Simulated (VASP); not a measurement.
# SnSeS in VASP: further runs

Runs on SnSeS. Level: PBE+D3(BJ). Tasks: single point.

Everything below comes from runs of VASP 6.6.1. Logs are shortened: lines on timing, memory, paths and dates and some standing lists are left out, and cuts for length are marked.

### 1 The cell of the first run

The cell holds a slab with vacuum, 3 atoms: a = 3.932 Å, b = 3.932 Å, c = 32.146 Å, α = 90.00°, β = 90.00°, γ = 120.00°.

### 2 Single point, PBE+D3(BJ)

Input file INCAR:

```
PREC = Accurate
ENCUT = 400
EDIFF = 1E-6
ISMEAR = 0
SIGMA = 0.02
LREAL = False
LASPH = True
NELM = 120
ALGO = Normal
ISIF = 2
LWAVE = False
LCHARG = False
LDIPOL = True
IDIPOL = 3
DIPOL = 0.5 0.5 0.501
GGA = PE
IVDW = 12
NBANDS = 20
GGA_COMPAT = False
NELMDL = -8
```

Input file KPOINTS:

```
regular mesh
0
Gamma
  9 9 1
```

Input file POSCAR:

```
SnSeS
1.0
    3.9320000000      0.0000000000      0.0000000000
   -1.9660000000      3.4052118877      0.0000000000
    0.0000000000      0.0000000000     32.1457782721
Se Sn S
1 1 1
Direct
    0.0000000000      0.0000000000      0.4530094108
    0.3333333333      0.6666666667      0.5023315846
    0.6666666667      0.3333333333      0.5468631037
```

Potentials or basis: VASP PAW PBE potentials, release 64 (Se, Sn_d, S).

Command:

```bash
$ cat potpaw_PBE.64/Se/POTCAR potpaw_PBE.64/Sn_d/POTCAR potpaw_PBE.64/S/POTCAR > POTCAR
$ mpirun -np 1 vasp_std > vasp.out
```

OUTCAR:

```text
PREC = Accurate
   ENCUT = 400
   EDIFF = 1E-6
   ISMEAR = 0
   LREAL = False
   LASPH = True
   NELM = 120
   ISIF = 2
   GGA = PE
   IVDW = 12
   NELMDL = -8
 IVDW          = 12

 ion  position               nearest neighbor table
   1  0.000  0.000  0.453-   2 2.77   2 2.77   2 2.77
   2  0.333  0.667  0.502-   3 2.68   3 2.68   3 2.68   1 2.77   1 2.77   1 2.77
   3  0.667  0.333  0.547-   2 2.68   2 2.68   2 2.68

  LATTYP: Found a hexagonal cell.
 ALAT       =     3.9320000000
 C/A-ratio  =     8.1754268240

  Lattice vectors:

 A1 = (   3.9320000000,   0.0000000000,   0.0000000000)
 A2 = (  -1.9660000000,   3.4052118877,   0.0000000000)
 A3 = (   0.0000000000,   0.0000000000,  32.1457782721)

Analysis of symmetry for initial positions (statically):
=====================================================================
 Subroutine PRICEL returns:
 Original cell was already a primitive cell.

 Routine SETGRP: Setting up the symmetry group for a
 hexagonal supercell.

 Subroutine GETGRP returns: Found  6 space group operations
 (whereof  6 operations were pure point group operations)
 out of a pool of 24 trial point group operations.

The static configuration has the point symmetry C_3v.

Analysis of symmetry for dynamics (positions and initial velocities):
=====================================================================
 Subroutine PRICEL returns:
 Original cell was already a primitive cell.

 Routine SETGRP: Setting up the symmetry group for a
 hexagonal supercell.

 Subroutine GETGRP returns: Found  6 space group operations
 (whereof  6 operations were pure point group operations)
 out of a pool of 24 trial point group operations.

The dynamic configuration has the point symmetry C_3v.

 Subroutine INISYM returns: Found  6 space group operations
 (whereof  6 operations are pure point group operations),
 and found     1 'primitive' translations

----------------------------------------------------------------------------------------

                                     Primitive cell

  volume of cell :     430.4092

  direct lattice vectors                    reciprocal lattice vectors
     3.932000000  0.000000000  0.000000000     0.254323499  0.146833741  0.000000000
    -1.966000000  3.405211888  0.000000000     0.000000000  0.293667482  0.000000000
     0.000000000  0.000000000 32.145778272     0.000000000  0.000000000  0.031108284

  length of vectors
     3.932000000  3.932000000 32.145778272     0.293667482  0.293667482  0.031108284

[... 73 lines left out ...]
   IBRION =     -1    ionic relax: 0-MD 1-quasi-New 2-CG
   NFREE  =      0    steps in history (QN), initial steepest desc. (CG)
   ISIF   =      2    stress and relaxation
   ISYM   =      2    0-nonsym 1-usesym 2-fastsym
   POTIM  = 0.5000    time-step for ionic-motion
   TEBEG  =    0.0;   TEEND  =   0.0 temperature during run
   PSTRESS=    0.0 pullay stress
   NELECT =      26.0000    total number of electrons
   NUPDOWN=      -1.0000    fix difference up-down
   EMIN   =  10.00;   EMAX   =-10.00  energy-range for DOS
   EFERMI =   0.00;   METHOD = LEGACY
   ISMEAR =     0;   SIGMA  =   0.02  broadening in eV -4-tet -1-fermi 0-gaus
   EFERMI_NEDOS =   21; number of points for ismear=-14 and -15
   IALGO  =     38    algorithm
   IMIX   =      4    mixing-type and parameters
     AMIX     =   0.40;   BMIX     =  1.00
     AMIX_MAG =   1.60;   BMIX_MAG =  1.00
  volume/ion in A,a.u.               =     143.47       968.18
  Fermi-wavevector in a.u.,A,eV,Ry     =   0.642351  1.213866  5.613957  0.412614
  Thomas-Fermi vector in A             =   1.708992
   LORBIT       =      0    0 simple, 1 ext, 2 COOP (PROOUT), +10 PAW based schemes
   GGA     = PE    functional components
   LHFCALC =     F    Hartree Fock is set to
   AEXX    =    0.0000 exact exchange contribution
   IVDW    =    12    specifies the selected vdW correction
   LEPSILON=     F    determine dielectric tensor
   LRPA    =     F    only Hartree local field effects (RPA)
 non-spin polarized calculation
 Gauss-broadening in eV      SIGMA  =   0.02
  energy-cutoff  :      400.00
  volume of cell :      430.41
 maximum number of plane-waves:      7885
 NGX is ok and might be reduce to    28
   NGX = 13   NGY = 13   NGZ =105

 number of electron      26.0000017 magnetization

 dipolmoment           0.000000      0.000000      0.024616 electrons x Angstroem

 Free energy of the ion-electron system (eV)
  ---------------------------------------------------
  ext. energy  EPLUGINS =         0.00000000
  ---------------------------------------------------
  free energy    TOTEN  =       -12.40950707 eV

  energy without entropy =      -12.40950707  energy(sigma->0) =      -12.40950707

 E-fermi :  -4.6273     XC(G=0):  -2.0240

 val. band max:       -4.7265310057   @ k =   0.1111   0.0000   0.0000
 cond. band min:      -3.5998002420   @ k =   0.4444   0.0000   0.0000
 fundamental gap:      1.1267307637
 Fermi energy:        -4.6272732303

 k-point     1 :       0.0000    0.0000    0.0000
  band No.  band energies     occupation
      1     -25.6300      2.00000
      2     -25.6300      2.00000
      3     -25.6211      2.00000
      4     -25.6026      2.00000
      5     -25.6026      2.00000
      6     -17.5606      2.00000
[... 265 lines left out ...]
     19       3.7375      0.00000
     20       4.1180      0.00000

------------------------ aborting loop because EDIFF is reached ----------------------------------------

 vacuum level on the upper side and lower side of the slab       (xc-potential included)         0.154        -0.168

 Edisp (eV)   -0.65892

 E8    (eV) :    -0.2991

  FORCE on cell =-STRESS in cart. coord.  units (eV):
  Direction    XX          YY          ZZ          XY          YZ          ZX
  --------------------------------------------------------------------------------------
  -------------------------------------------------------------------------------------
  Total      -3.08935    -3.08935    -0.75947     0.00000     0.00000     0.00000
  in kB     -11.49997   -11.49997    -2.82711     0.00000     0.00000     0.00000
  external pressure =       -8.61 kB  Pullay stress =        0.00 kB

 VOLUME and BASIS-vectors are now :
 -----------------------------------------------------------------------------
  energy-cutoff  :      400.00
  volume of cell :      430.41
      direct lattice vectors                 reciprocal lattice vectors
     3.932000000  0.000000000  0.000000000     0.254323499  0.146833741  0.000000000
    -1.966000000  3.405211888  0.000000000     0.000000000  0.293667482  0.000000000
     0.000000000  0.000000000 32.145778272     0.000000000  0.000000000  0.031108284

 POSITION                                       TOTAL-FORCE (eV/Angst)
 -----------------------------------------------------------------------------------
      0.00000      0.00000     14.56234         0.000000      0.000000      0.236375
     -0.00000      2.27014     16.14784        -0.000000     -0.000000      0.012494
      1.96600      1.13507     17.57934         0.000000      0.000000     -0.248870
 -----------------------------------------------------------------------------------
    total drift:                               -0.000000     -0.000000      0.000621

  FREE ENERGIE OF THE ION-ELECTRON SYSTEM (eV)
  ---------------------------------------------------
  free  energy   TOTEN  =       -13.0684314669 eV

  energy  without entropy=      -13.0684314669  energy(sigma->0) =      -13.06843147

 vacuum level on the upper side and lower side of the slab         1.978         1.648
```

Run time: 2.6 min. Hardware: 1 thread of Intel Xeon (Emerald Rapids), shared host; peak memory 0.45 GiB.

What came out:

| Property | Result |
| --- | --- |
| Free energy | -13.0684 eV |
| Largest force | 0.249 eV/Å |
| Band gap on the k mesh | 1.13 eV (least direct gap 1.35 eV) |
| Dispersion energy per atom | -0.220 eV |

Forces on the atoms (eV/Å):
```
Se   0.000  0.000  0.236
Sn   0.000  0.000  0.012
S    0.000  0.000 -0.249
```

Caveat: spin-orbit coupling is left out, which moves the levels of the heavy elements.

(Part 1 of 2 ends here.)
